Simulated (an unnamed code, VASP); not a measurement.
# Cross-check of SrP3 (C2/m) between VASP and the unnamed code, part 2 of 2

One calculation is typed for both programs; each brings its own data sets. How far apart do they land? The cell is taken from a series of runs on this material, whose earlier steps may have relaxed, scaled, displaced or heated it; both programs get it as it stands.

VASP 6.6.1 and the unnamed code.

So far: Starting point; VASP: relaxation of cell and atoms, PBE.

## Step 3: unnamed code: relaxation of cell and atoms, PBE

Level of this step: the unnamed code beside VASP: Kohn-Sham DFT, plane waves, PBE (unnamed code).

The unnamed code runs on its default PAW (the set named soft_2) files.

The same cell, functional, mesh and smearing now go to the unnamed code.

File input.yaml:

```yaml
crystal:
  lattice:
    - [5.7677994, -3.718508, 0.0]
    - [5.7677994, 3.718508, 0.0]
    - [-2.0658219, 0.0, 8.36524]
  atoms:
    - { symbol: Sr, position: [0.9572995, 0.9572995, 0.2595532] }
    - { symbol: Sr, position: [0.29325954, 0.29325954, 0.2231353] }
    - { symbol: Sr, position: [0.70674046, 0.70674046, 0.7768647] }
    - { symbol: Sr, position: [0.0427005, 0.0427005, 0.7404468] }
    - { symbol: P, position: [0.63913264, 0.16641385, 0.97624696] }
    - { symbol: P, position: [0.90361833, 0.39939258, 0.48667518] }
    - { symbol: P, position: [0.67202308, 0.67202308, 0.16050352] }
    - { symbol: P, position: [0.60060742, 0.09638167, 0.51332482] }
    - { symbol: P, position: [0.5852423, 0.5852423, 0.36621934] }
    - { symbol: P, position: [0.32797692, 0.32797692, 0.83949648] }
    - { symbol: P, position: [0.39939258, 0.90361833, 0.48667518] }
    - { symbol: P, position: [0.4147577, 0.4147577, 0.63378066] }
    - { symbol: P, position: [0.36086736, 0.83358615, 0.02375304] }
    - { symbol: P, position: [0.09638167, 0.60060742, 0.51332482] }
    - { symbol: P, position: [0.16641385, 0.63913264, 0.97624696] }
    - { symbol: P, position: [0.83358615, 0.36086736, 0.02375304] }
basis:
  ecutwfc: 420
  xc_grid: 2
hamiltonian:
  xc: pbe
kpoints:
  mp_grid: { grid: [5, 5, 4] }
scf:
  occupations: { method: fermi_dirac, width: 0.01 }
  max_iter: 150
output:
  forces: true
  stress: true
relax:
  f_tol: 0.01
  max_steps: 60
  cell: {}
checkpoint:
  write: "../pbe.run"
  compress: false
  write_wavefunctions: false
  write_every: 100000
```

Started as:

```sh
dft run input.yaml --threads 1 --pin off --max-ram 2355MiB --backend cpu --events-out ev --progress --plain --runs-dir out
```

Numbers of over 12 decimals in the logs are rounded to 6 here.

What it wrote:

```text
Engine: dft, x86_64-unknown-linux-gnu
Pseudopotentials: kind: paw
Pseudopotential: Sr, paw, valence charge 10, recommended cutoff 420 eV (normal), Sr.paw
Pseudopotential: P, paw, valence charge 5, recommended cutoff 420 eV (normal), P.paw
Functional definition: PBE
  parameter kappa = 0.804
  parameter beta = 0.066725
  exchange = pbe_x(kappa = kappa, mu = beta*pi^2/3)
  correlation = pbe_c(beta = beta)
Crystal: 16 atoms, lattice volume = 358.829 Å³
Basis set: ecut = 420 eV, 7029 PW (Γ), exchange–correlation on 96×96×120 points (8 copies of the dense FFT grid, shifted against one another)
Bands: 66, of which v1, the nominal top of the filled ones, is band 50 counted from 1 (49 counted from 0)
Symmetry: 4 space group operations
Space group: C2/m (ITA 12), of the structure as read, at distance tolerance 7.1e-5 Å
k-points: 33 of 100
Non-local potential: Sr, projectors of the file, l = 0: 3, l = 1: 2, l = 2: 2
Non-local potential: P, projectors of the file, l = 0: 2, l = 1: 2, l = 2: 2
PAW form: soft (Blöchl's): semilocal exchange-correlation on the pseudo side does not see the compensation charge
PAW one-centre angular grid: Sr, 110 points (default); XC on 64 Gauss nodes
PAW one-centre angular grid: P, 110 points (default); XC on 64 Gauss nodes
Initial density: superposition of atomic densities (neutral atoms: chi_scale 0, normalization atom), corrected by the library's trained network
Initial wavefunctions: pseudopotential atomic-orbital guess
Functional: x = pbe(κ = 0.804, μ = 0.219515), c = pbe(β = 0.066725)
SCF iter   1: F=—  HF=-23255.755372 eV  |F-HF|=—  |Δ(HF+E_count)|=         —  Δρ=2.24e-3  dr2=2.72e-2  ethr=1.77e-3  ⟨swp⟩=11.5  Hψ=13769  notcnv=0  defer=66
preconditioner: auto → Resta (q_TF=auto, 2.205 Å⁻¹)  ε∞=3.8  [insulator: Δε(μ)=0.405 eV  Ē_g=11.294 eV  σ=0.010 eV  W_gap=1.00  n_scr=66 (ndim 8)  ℏωp=18.8 eV  f_vac=0.000  D(μ)=0.00/eV (n_scr^D=0)  ε∞_Penn≈3.8]
SCF iter   2: F=—  HF=-23255.748341 eV  |F-HF|=—  |Δ(HF+E_count)|=   7.03e-3  Δρ=1.18e-3  dr2=4.88e-3  ethr=2.72e-5  ⟨swp⟩=3.9  Hψ=4632  notcnv=0  defer=310
SCF iter   3: F=—  HF=-23255.748952 eV  |F-HF|=—  |Δ(HF+E_count)|=   6.11e-4  Δρ=3.47e-4  dr2=4.92e-4  ethr=4.88e-6  ⟨swp⟩=3.9  Hψ=4248  notcnv=0  defer=310
SCF iter   4: F=—  HF=-23255.749078 eV  |F-HF|=—  |Δ(HF+E_count)|=   1.26e-4  Δρ=7.90e-5  dr2=2.81e-5  ethr=4.92e-7  ⟨swp⟩=2.5  Hψ=3281  notcnv=0  defer=310
SCF iter   5: F=—  HF=-23255.748996 eV  |F-HF|=—  |Δ(HF+E_count)|=   8.18e-5  Δρ=2.46e-5  dr2=3.52e-6  ethr=2.81e-8  ⟨swp⟩=2.5  Hψ=3566  notcnv=0  defer=310
SCF iter   6: F=—  HF=-23255.748997 eV  |F-HF|=—  |Δ(HF+E_count)|=   1.01e-6  Δρ=7.49e-6  dr2=3.47e-7  ethr=3.52e-9  ⟨swp⟩=2.7  Hψ=3521  notcnv=0  defer=310
SCF iter   7: F=-23255.748997 eV  HF=-23255.748997 eV  |F-HF|=4.49e-9  |Δ(HF+E_count)|=   1.13e-7  Δρ=1.77e-6  dr2=1.55e-8  ethr=1.00e-10  ⟨swp⟩=6.0  Hψ=8498  notcnv=0
SCF 1 converged in 7 iterations: F = -23255.748997 eV  dr2 = 1.55e-8
  greatest PAW one-centre occupation: 0.987 electrons in one spin orbital (limit 2), on the Sr atom at site 2 (counted from 0), in its partial waves of l = 0
relax step   1: F+E_penalty+E_count = -23255.74899692 eV  Δ(F+E_penalty+E_count) = +0.000e0 eV  max|allowed force component| = 3.300e-1 eV/Å  Δτ_max = 0.0000 Å  P = +1.050 GPa  Ω = 358.829 Å³  (7 SCF iters, dr2 threshold 1.00e-7 eV, accepted)
[...]
relax step   3: F+E_penalty+E_count = -23255.78754742 eV  Δ(F+E_penalty+E_count) = -5.619e-3 eV  max|allowed force component| = 3.737e-2 eV/Å  Δτ_max = 0.0127 Å  P = -0.037 GPa  Ω = 360.787 Å³  energy of the carried Pulay correction = -1.706e-4 eV  (5 SCF iters, dr2 threshold 7.62e-7 eV, accepted)
[...]
relax step   4: F+E_penalty+E_count = -23255.78844419 eV  Δ(F+E_penalty+E_count) = -8.968e-4 eV  max|allowed force component| = 1.862e-2 eV/Å  Δτ_max = 0.0086 Å  P = -0.040 GPa  Ω = 360.714 Å³  energy of the carried Pulay correction = -1.643e-4 eV  (5 SCF iters, dr2 threshold 8.73e-8 eV, accepted)
[...]
relax step   5: F+E_penalty+E_count = -23255.78856983 eV  Δ(F+E_penalty+E_count) = -1.256e-4 eV  max|allowed force component| = 3.095e-3 eV/Å  Δτ_max = 0.0021 Å  P = -0.007 GPa  Ω = 360.613 Å³  energy of the carried Pulay correction = -1.555e-4 eV  (5 SCF iters, dr2 threshold 2.17e-8 eV, accepted)
[...]
relax step   6: F+E_penalty+E_count = -23255.78873404 eV  Δ(F+E_penalty+E_count) = -1.642e-4 eV  max|allowed force component| = 3.119e-3 eV/Å  Δτ_max = 0.0000 Å  P = -0.006 GPa  Ω = 360.613 Å³  stress off target by 1.81e-2 GPa  SCF on the basis re-selected at this cell (its energy is not comparable with the rows above)  (4 SCF iters)
basis re-selected at this cell: Δ(F+E_penalty+E_count) = -1.642e-4 eV, ΔP = +0.001 GPa vs the last step (what re-selecting the basis moved, of the pressure what is left beyond the Pulay correction that the steps carried, after the strain that the cell walked since its last selection, with what the two solves' SCF thresholds leave and, on support functions, any second-order correction that the steps lacked; it is no m [...]
SCF converged after 4 iterations
Free energy (F): -23255.788734 eV
Harris-Foulkes:  -23255.788734 eV  (|F-HF|=3.64e-12)
Internal energy: -23255.788734 eV  (E = F + TS)
E sigma→0 (E₀):  -23255.788734 eV
Fermi energy:    8.041770 eV
--- Per-component energies (eV) ---
  E_band       = -298.770688
  E_kinetic    = 1826.281806
  E_local      = -3246.536806  (includes V_loc(G=0)·N_el)
  E_nonlocal   = 1211.880607
  E_hartree    = 771.830509
  E_xc         = -1434.424743
  E_vxc        = -1381.684134  (∫ρ·V_xc dr)
  E_paw        = -17610.146139  (= ΣΔE_a)
  E_vpaw       = -252.373154  (= ΣTr[D̂ρ^β])
  E_aug_tail   = 0.000032  (compensation charges beyond the density's cutoff)
  E_ewald      = -4774.673999
  E_smearing   = -0.000000  (= −TS)
  E_closure    = 0.000000  (closes the sum)
  Σ components = -23255.788734   (vs F -23255.788734, Δ=0.00e0)
--- Forces (eV/Å), atoms counted from 1 ---
  atom   1  Sr     0.00000023    -0.00000000     0.00182475
  atom   2  Sr     0.00009574    -0.00000000     0.00079311
  atom   3  Sr    -0.00009574     0.00000000    -0.00079311
  atom   4  Sr    -0.00000023     0.00000000    -0.00182475
  atom   5  P      0.00035145    -0.00045592     0.00134766
  atom   6  P     -0.00179504    -0.00204122    -0.00036492
  atom   7  P     -0.00000563     0.00000000     0.00012595
  atom   8  P      0.00179504    -0.00204122     0.00036492
  atom   9  P      0.00159690    -0.00000000     0.00311868
  atom  10  P      0.00000563    -0.00000000    -0.00012595
  atom  11  P     -0.00179504     0.00204122    -0.00036492
  atom  12  P     -0.00159690     0.00000000    -0.00311868
  atom  13  P     -0.00035145     0.00045592    -0.00134766
  atom  14  P      0.00179504     0.00204122     0.00036492
  atom  15  P      0.00035145     0.00045592     0.00134766
  atom  16  P     -0.00035145    -0.00045592    -0.00134766
  max |Σ_I F_I| component: 4.34e-19 eV/Å
--- Stress (GPa, compression-positive) ---
       -0.009823      -0.000000      -0.004948
       -0.000000       0.006430       0.000000
       -0.004948       0.000000      -0.015163
  P = ⅓ Tr σ = -0.0062 GPa (-0.062 kbar)
--- Relaxed structure (5 steps of the walk, 5 accepted, 1 SCFs on fresh bases) ---
  F+E_penalty+E_count = -23255.78873404 eV   max|allowed force component| = 3.119e-3 eV/Å   (the final SCF, on the basis selected at the relaxed cell)
  cell:  # Å, volume = 360.6130 Å³
    - [5.764298, -3.728935, 0.010179]
    - [5.764298, 3.728935, 0.010179]
    - [-2.049806, 4.073662359629187e-18, 8.384799]
  atoms:
    - { symbol: Sr, position: [0.957983, 0.957983, 0.258836] }
    - { symbol: Sr, position: [0.293559, 0.293559, 0.224284] }
    - { symbol: Sr, position: [0.706441, 0.706441, 0.775716] }
    - { symbol: Sr, position: [0.042017, 0.042017, 0.741164] }
    - { symbol: P, position: [0.639511, 0.164016, 0.976115] }
    - { symbol: P, position: [0.904378, 0.397088, 0.487522] }
    - { symbol: P, position: [0.673927, 0.673927, 0.161893] }
    - { symbol: P, position: [0.602912, 0.095622, 0.512478] }
    - { symbol: P, position: [0.582791, 0.582791, 0.366527] }
    - { symbol: P, position: [0.326073, 0.326073, 0.838107] }
    - { symbol: P, position: [0.397088, 0.904378, 0.487522] }
    - { symbol: P, position: [0.417209, 0.417209, 0.633473] }
    - { symbol: P, position: [0.360489, 0.835984, 0.023885] }
    - { symbol: P, position: [0.095622, 0.602912, 0.512478] }
    - { symbol: P, position: [0.164016, 0.639511, 0.976115] }
    - { symbol: P, position: [0.835984, 0.360489, 0.023885] }
```

It took 2.4 min on 1 thread of Intel Xeon 6975P-C (Granite Rapids), shared host; peak memory 0.93 GiB.

## Step 4: Side by side

Known differences besides the potentials themselves: the cutoff is 420 eV in the unnamed code and 500 eV in VASP; the unnamed code adds a Pulay correction to the stress that steers its cell, VASP none. Total energies have different zeros and are not compared.

Compared:

```csv
quantity,unnamed code,VASP,difference
volume (Å³),360.61,360.79,-0.05 %
"edge a after relaxation, in the typed setting (Å)",6.865,6.867,-0.02 %
"edge c after relaxation, in the typed setting (Å)",8.632,8.633,-0.02 %
```

## Step 5: Outcome

```
difference in volume (relaxation of cell and atoms, PBE) : -0.049 %
```

The difference in volume is -0.049 % (relaxation of cell and atoms, PBE), within the 1.2 % picked in this series as the mark of a large difference, as far as the stopping tolerances let one tell. Such differences can come from data sets, numerical settings and the points named under the comparisons, not from the functional's error against experiment.

[Lines on the potential files, build, host, timing and source positions are cut from VASP's logs without a mark.]

[Logs are printed without paths, hosts, clocks, repeated set-up lines and the standing remarks that a program may print on its own settings, such as how far it seeks lower states.]

[Hosts, paths, dates, database ids (printed as entryN), source tags and the programs' standing remarks are cut or masked in the printed files.]

[VASP runs that did not converge can be left out without a line of their own.]
